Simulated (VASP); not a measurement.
# CrTe2 (P-3m1) in VASP: single point with PBEsol+D3(BJ)

Aim: the single point of CrTe2 with PBEsol+D3(BJ).

All numbers are computed with VASP 6.6.1; they aren't measurements. Logs are shortened: lines on timing, memory, paths and dates and some standing lists are left out, and cuts for length are marked.

### 1 The cell of the first run

The structure is trigonal, space group P-3m1 (No. 164). The conventional cell has a = 3.863 Å, b = 3.863 Å, c = 6.200 Å, α = 90.00°, β = 90.00°, γ = 120.00°. Cr (site symmetry -3m) has 6 Te at 2.71 Å within 3.6 Å. Within 3.6 Å of Te (site symmetry 3m) lie 3 Cr at 2.71 Å.

### 2 Single point, PBEsol+D3(BJ), collinear spin, antiferromagnetic start

INCAR reads:

```
ALGO = Normal
EDIFF = 1E-6
ENCUT = 500
GGA = PS
GGA_COMPAT = F
ISIF = 2
ISMEAR = 0
ISPIN = 2
IVDW = 12
LASPH = T
LCHARG = T
LELF = T
LMAXMIX = 4
LORBIT = 11
LREAL = F
LVHAR = T
LWAVE = F
MAGMOM = 2 -2 0 0 0 0
NBANDS = 37
NELM = 200
PREC = Accurate
SIGMA = 0.1
```

KPOINTS reads:

```
k-points
0
Gamma
  6 6 2
```

POSCAR reads:

```
CrTe2
1.0
    3.8632595900      0.0000000000      0.0000000000
   -1.9316297950      3.3456809460      0.0000000000
    0.0000000000      0.0000000000     12.3991064240
Cr Te
2 4
Direct
    0.0000000000      0.0000000000      0.2500000000
    0.0000000000      0.0000000000      0.7500000000
    0.3333333300      0.6666666700      0.1260622650
    0.6666666700      0.3333333300      0.3739377350
    0.3333333300      0.6666666700      0.6260622650
    0.6666666700      0.3333333300      0.8739377350
```

Potentials or basis: VASP PAW PBE potentials, release 64 (Cr_pv, Te).

Run with:

```console
$ cat potpaw_PBE.64/Cr_pv/POTCAR potpaw_PBE.64/Te/POTCAR > POTCAR
$ mpirun -np 1 vasp_std > vasp.out
```

OUTCAR:

```text
EDIFF = 1E-6
   ENCUT = 500
   GGA = PS
   ISIF = 2
   ISMEAR = 0
   ISPIN = 2
   IVDW = 12
   LASPH = T
   LORBIT = 11
   LREAL = F
   NELM = 200
   PREC = Accurate
 IVDW          = 12

 ion  position               nearest neighbor table
   1  0.000  0.000  0.250-   3 2.71   4 2.71   3 2.71   4 2.71   4 2.71   3 2.71
   2  0.000  0.000  0.750-   5 2.71   6 2.71   5 2.71   6 2.71   6 2.71   5 2.71
   3  0.333  0.667  0.126-   1 2.71   1 2.71   1 2.71
   4  0.667  0.333  0.374-   1 2.71   1 2.71   1 2.71
   5  0.333  0.667  0.626-   2 2.71   2 2.71   2 2.71
   6  0.667  0.333  0.874-   2 2.71   2 2.71   2 2.71

  LATTYP: Found a hexagonal cell.
 ALAT       =     3.8632595900
 C/A-ratio  =     3.2094934692

  Lattice vectors:

 A1 = (   3.8632595900,   0.0000000000,   0.0000000000)
 A2 = (  -1.9316297950,   3.3456809460,   0.0000000000)
 A3 = (   0.0000000000,   0.0000000000,  12.3991064240)

Analysis of symmetry for initial positions (statically):
=====================================================================
 Subroutine PRICEL returns following result:

  LATTYP: Found a hexagonal cell.
 ALAT       =     3.8632595900
 C/A-ratio  =     1.6047467346
[... 12 lines left out ...]
 Subroutine GETGRP returns: Found 12 space group operations
 (whereof 12 operations were pure point group operations)
 out of a pool of 24 trial point group operations.

The static configuration has the point symmetry D_3d.

Analysis of symmetry for dynamics (positions and initial velocities):
=====================================================================
 Subroutine PRICEL returns following result:

  LATTYP: Found a hexagonal cell.
 ALAT       =     3.8632595900
 C/A-ratio  =     1.6047467346
[... 12 lines left out ...]
 Subroutine GETGRP returns: Found 12 space group operations
 (whereof 12 operations were pure point group operations)
 out of a pool of 24 trial point group operations.

The dynamic configuration has the point symmetry D_3d.

Analysis of structural, dynamic, and magnetic symmetry:
=====================================================================
 Subroutine PRICEL returns following result:

  LATTYP: Found a hexagonal cell.
 ALAT       =     3.8632595900
 C/A-ratio  =     1.6047467346
[... 12 lines left out ...]
 Subroutine GETGRP returns: Found 12 space group operations
 (whereof 12 operations were pure point group operations)
 out of a pool of 24 trial point group operations.

The overall configuration has the point symmetry D_3d.

 Subroutine INISYM returns: Found 12 space group operations
 (whereof 12 operations are pure point group operations),
 and found     2 'primitive' translations

----------------------------------------------------------------------------------------

                                     Primitive cell

  volume of cell :      80.1307

  direct lattice vectors                    reciprocal lattice vectors
     3.863259590  0.000000000  0.000000000     0.258848772  0.149446408  0.000000000
    -1.931629795  3.345680946  0.000000000     0.000000000  0.298892816  0.000000000
     0.000000000  0.000000000  6.199553212     0.000000000  0.000000000  0.161301946

  length of vectors
     3.863259590  3.863259590  6.199553212     0.298892816  0.298892816  0.161301946

  position of ions in fractional coordinates (direct lattice)
     0.000000000  0.000000000  0.500000000
     0.333333330  0.666666670  0.252124530
     0.666666670  0.333333330  0.747875470

  ion indices of the primitive-cell ions
   primitive index   ion index
                 1           1
                 2           3
                 3           4

----------------------------------------------------------------------------------------

 KPOINTS: k-points

Automatic generation of k-mesh.
 Grid dimensions read from file:
 generate k-points for:    6    6    2

 Generating k-lattice:

  Cartesian coordinates                     Fractional coordinates (reciprocal lattice)
     0.043141462  0.024907735  0.000000000     0.166666667 -0.000000000  0.000000000
[... 27 lines left out ...]
  0.166667  0.166667  0.500000      6.000000
  0.333333  0.166667  0.500000     12.000000
  0.333333  0.333333  0.500000      2.000000
   k-points           NKPTS =     14   k-points in BZ     NKDIM =     14   number of bands    NBANDS=     37
   number of dos      NEDOS =    301   number of ions     NIONS =      6
   total plane-waves  NPLWV =  70560
   dimension x,y,z NGX =    28 NGY =   28 NGZ =   90
   dimension x,y,z NGXF=    56 NGYF=   56 NGZF=  180
   ions per type =               2   4
   NGX,Y,Z   is equivalent  to a cutoff of  12.05, 12.05, 12.07 a.u.
   NGXF,Y,Z  is equivalent  to a cutoff of  24.10, 24.10, 24.13 a.u.
 SYSTEM =  unknown system
   PREC   = accura    normal or accurate (medium, high low for compatibility)
   ISTART =      0    job   : 0-new  1-cont  2-samecut
   ICHARG =      2    charge: 1-file 2-atom 10-const
   ISPIN  =      2    spin polarized calculation?
   LNONCOLLINEAR =      F non collinear calculations
   LSORBIT =      F    spin-orbit coupling
   LASPH  =      T    aspherical Exc in radial PAW
   ENCUT  =  500.0 eV  36.75 Ry    6.06 a.u.   7.04  7.04 22.61*2*pi/ulx,y,z
   NELM   =    200;   NELMIN=  2; NELMDL= -5     # of ELM steps
   EDIFF  = 0.1E-05   stopping-criterion for ELM
   LREAL  =      F    real-space projection
   EDIFFG = 0.1E-04   stopping-criterion for IOM
   NSW    =      0    number of steps for IOM
   IBRION =     -1    ionic relax: 0-MD 1-quasi-New 2-CG
   NFREE  =      0    steps in history (QN), initial steepest desc. (CG)
   ISIF   =      2    stress and relaxation
   ISYM   =      2    0-nonsym 1-usesym 2-fastsym
   POTIM  = 0.5000    time-step for ionic-motion
   TEBEG  =    0.0;   TEEND  =   0.0 temperature during run
   PSTRESS=    0.0 pullay stress
   NELECT =      48.0000    total number of electrons
   NUPDOWN=      -1.0000    fix difference up-down
   EMIN   =  10.00;   EMAX   =-10.00  energy-range for DOS
   EFERMI =   0.00;   METHOD = LEGACY
   ISMEAR =     0;   SIGMA  =   0.10  broadening in eV -4-tet -1-fermi 0-gaus
   EFERMI_NEDOS =   21; number of points for ismear=-14 and -15
   IALGO  =     38    algorithm
   IMIX   =      4    mixing-type and parameters
     AMIX     =   0.40;   BMIX     =  1.00
     AMIX_MAG =   1.60;   BMIX_MAG =  1.00
  volume/ion in A,a.u.               =      26.71       180.25
  Fermi-wavevector in a.u.,A,eV,Ry     =   1.095332  2.069877 16.323610  1.199751
  Thomas-Fermi vector in A             =   2.231653
   LORBIT       =     11    0 simple, 1 ext, 2 COOP (PROOUT), +10 PAW based schemes
   GGA     = PS    functional components
   LHFCALC =     F    Hartree Fock is set to
   AEXX    =    0.0000 exact exchange contribution
   IVDW    =    12    specifies the selected vdW correction
   LEPSILON=     F    determine dielectric tensor
   LRPA    =     F    only Hartree local field effects (RPA)
 spin polarized calculation
 Gauss-broadening in eV      SIGMA  =   0.10
  energy-cutoff  :      500.00
  volume of cell :      160.26
 maximum number of plane-waves:      4088
   NGX = 15   NGY = 15   NGZ = 45

 number of electron      47.9999983 magnetization       0.0000000

 number of electron      47.9999983 magnetization      -0.0000000

 Free energy of the ion-electron system (eV)
  ---------------------------------------------------
  ext. energy  EPLUGINS =         0.00000000
  ---------------------------------------------------
  free energy    TOTEN  =       -35.31866126 eV

  energy without entropy =      -35.29342776  energy(sigma->0) =      -35.30604451

 E-fermi :   5.9620     XC(G=0):  -9.9207

 val. band max:        5.9362172617   @ k =   0.1667   0.0000   0.0000
 cond. band min:       6.0882442273   @ k =   0.3333   0.0000   0.5000
 fundamental gap:      0.1520269656
 Fermi energy:         5.9620435868

 spin component 1

 k-point     1 :       0.0000    0.0000    0.0000
  band No.  band energies     occupation
      1     -37.6771      1.00000
      2     -37.6595      1.00000
      3     -37.6595      1.00000
      4     -34.9090      1.00000
      5     -34.8439      1.00000
      6     -34.8439      1.00000
[... 535 lines left out ...]
     35      12.2694      0.00000
     36      13.2206      0.00000
 Fermi energy:         5.9620435868

 spin component 2

 k-point     1 :       0.0000    0.0000    0.0000
  band No.  band energies     occupation
      1     -37.6771      1.00000
      2     -37.6595      1.00000
      3     -37.6595      1.00000
      4     -34.9090      1.00000
      5     -34.8439      1.00000
      6     -34.8439      1.00000
[... 535 lines left out ...]
     35      12.2694      0.00000
     36      13.2206      0.00000
 [bands above 36 left out]

------------------------ aborting loop because EDIFF is reached ----------------------------------------

 Edisp (eV)   -2.74695

 E8    (eV) :    -1.8526

  FORCE on cell =-STRESS in cart. coord.  units (eV):
  Direction    XX          YY          ZZ          XY          YZ          ZX
  --------------------------------------------------------------------------------------
  -------------------------------------------------------------------------------------
  Total      -6.11714    -6.11714    -6.80439     0.00000    -0.00000    -0.00000
  in kB     -61.15475   -61.15475   -68.02538     0.00000    -0.00000    -0.00000
  external pressure =      -63.44 kB  Pullay stress =        0.00 kB

 VOLUME and BASIS-vectors are now :
 -----------------------------------------------------------------------------
  energy-cutoff  :      500.00
  volume of cell :      160.26
      direct lattice vectors                 reciprocal lattice vectors
     3.863259590  0.000000000  0.000000000     0.258848772  0.149446408  0.000000000
    -1.931629795  3.345680946  0.000000000     0.000000000  0.298892816  0.000000000
     0.000000000  0.000000000 12.399106424     0.000000000  0.000000000  0.080650973

 POSITION                                       TOTAL-FORCE (eV/Angst)
 -----------------------------------------------------------------------------------
      0.00000      0.00000      3.09978        -0.000000      0.000000      0.000000
      0.00000      0.00000      9.29933        -0.000000      0.000000      0.000000
     -0.00000      2.23045      1.56306        -0.000000     -0.000000      0.241992
      1.93163      1.11523      4.63649         0.000000      0.000000     -0.241992
     -0.00000      2.23045      7.76261        -0.000000     -0.000000      0.241992
      1.93163      1.11523     10.83605         0.000000      0.000000     -0.241992
 -----------------------------------------------------------------------------------
    total drift:                               -0.000000     -0.000000      0.000000

  FREE ENERGIE OF THE ION-ELECTRON SYSTEM (eV)
  ---------------------------------------------------
  free  energy   TOTEN  =       -38.0656087810 eV

  energy  without entropy=      -38.0403752739  energy(sigma->0) =      -38.05299203

 total charge

# of ion       s       p       d       tot
------------------------------------------
    1        0.278   6.234   4.134  10.646
    2        0.278   6.234   4.134  10.646
    3        1.386   1.937   0.037   3.361
    4        1.386   1.937   0.037   3.361
    5        1.386   1.937   0.037   3.361
    6        1.386   1.937   0.037   3.361
--------------------------------------------------
tot          6.099  20.217   8.417  34.734

 magnetization (x)

# of ion       s       p       d       tot
------------------------------------------
    1        0.041   0.029   2.763   2.833
    2       -0.041  -0.029  -2.763  -2.833
    3       -0.002  -0.163   0.007  -0.158
    4       -0.002  -0.163   0.007  -0.158
    5        0.002   0.163  -0.007   0.158
    6        0.002   0.163  -0.007   0.158
--------------------------------------------------
tot          0.000   0.000   0.000   0.000
```

It took 3.6 min on 1 thread of Intel Xeon Platinum 8259CL at 2.50GHz (Skylake/Cascade Lake), shared host; peak memory 0.37 GiB.

What came out:

* Free energy: -38.0656 eV
* Pressure: -6.3 GPa
* Largest force: 0.242 eV/Å
* Band gap on the k mesh: zero (filled and empty bands overlap)
* Net moment: 0.00 μB per cell
* Site moments: Cr +2.83, -2.83; Te -0.16, +0.16 (each value once) μB
* Valence electrons inside the program's atomic spheres: Cr 10.65; Te 3.36
* Dispersion energy per atom: -0.458 eV

Forces in eV/Å, atoms in the order of the input:
```
Cr   0.000  0.000  0.000
Cr   0.000  0.000  0.000
Te   0.000  0.000  0.242
Te   0.000  0.000 -0.242
Te   0.000  0.000  0.242
Te   0.000  0.000 -0.242
```

Levels at points of the mesh, in eV from the Fermi level:
Spin up:
```tsv
k point	band 22	band 23	band 24	band 25	band 26	band 27
(0.00, 0.00, 0.00)	0.72	1.02	1.02	1.33	1.37	1.37
(0.50, 0.00, 0.00)	-0.88	-0.76	-0.60	-0.60	1.03	1.77
(0.00, 0.00, 0.50)	0.80	0.80	0.92	0.92	1.37	1.37
(0.50, 0.00, 0.50)	-1.03	-0.82	-0.76	-0.57	1.06	1.92
```
Spin down:
| k point | band 20 | band 21 | band 22 | band 23 | band 24 | band 25 | band 26 | band 27 | band 28 | band 29 |
| --- | --- | --- | --- | --- | --- | --- | --- | --- | --- | --- |
| (0.00, 0.00, 0.00) | -0.52 | 0.72 | 0.72 | 1.02 | 1.02 | 1.33 | 1.37 | 1.37 | 1.85 | 2.65 |
| (0.50, 0.00, 0.00) | -1.33 | -1.01 | -0.88 | -0.76 | -0.60 | -0.60 | 1.03 | 1.77 | 1.99 | 2.14 |
| (0.00, 0.00, 0.50) | -0.08 | 0.35 | 0.80 | 0.80 | 0.92 | 0.92 | 1.37 | 1.37 | 1.97 | 2.69 |
| (0.50, 0.00, 0.50) | -1.11 | -1.10 | -1.03 | -0.82 | -0.76 | -0.57 | 1.06 | 1.92 | 2.01 | 2.12 |

Caveat: the cell stands under tension; the antiferromagnetic order is the one typed at the start, and another may lie lower; the PAW data sets were made with another functional, which shifts forces and pressure a little; spin-orbit coupling is left out, which moves the levels of the heavy elements.

The gap in the log of VASP goes by the Fermi energy; the results here count the filled bands.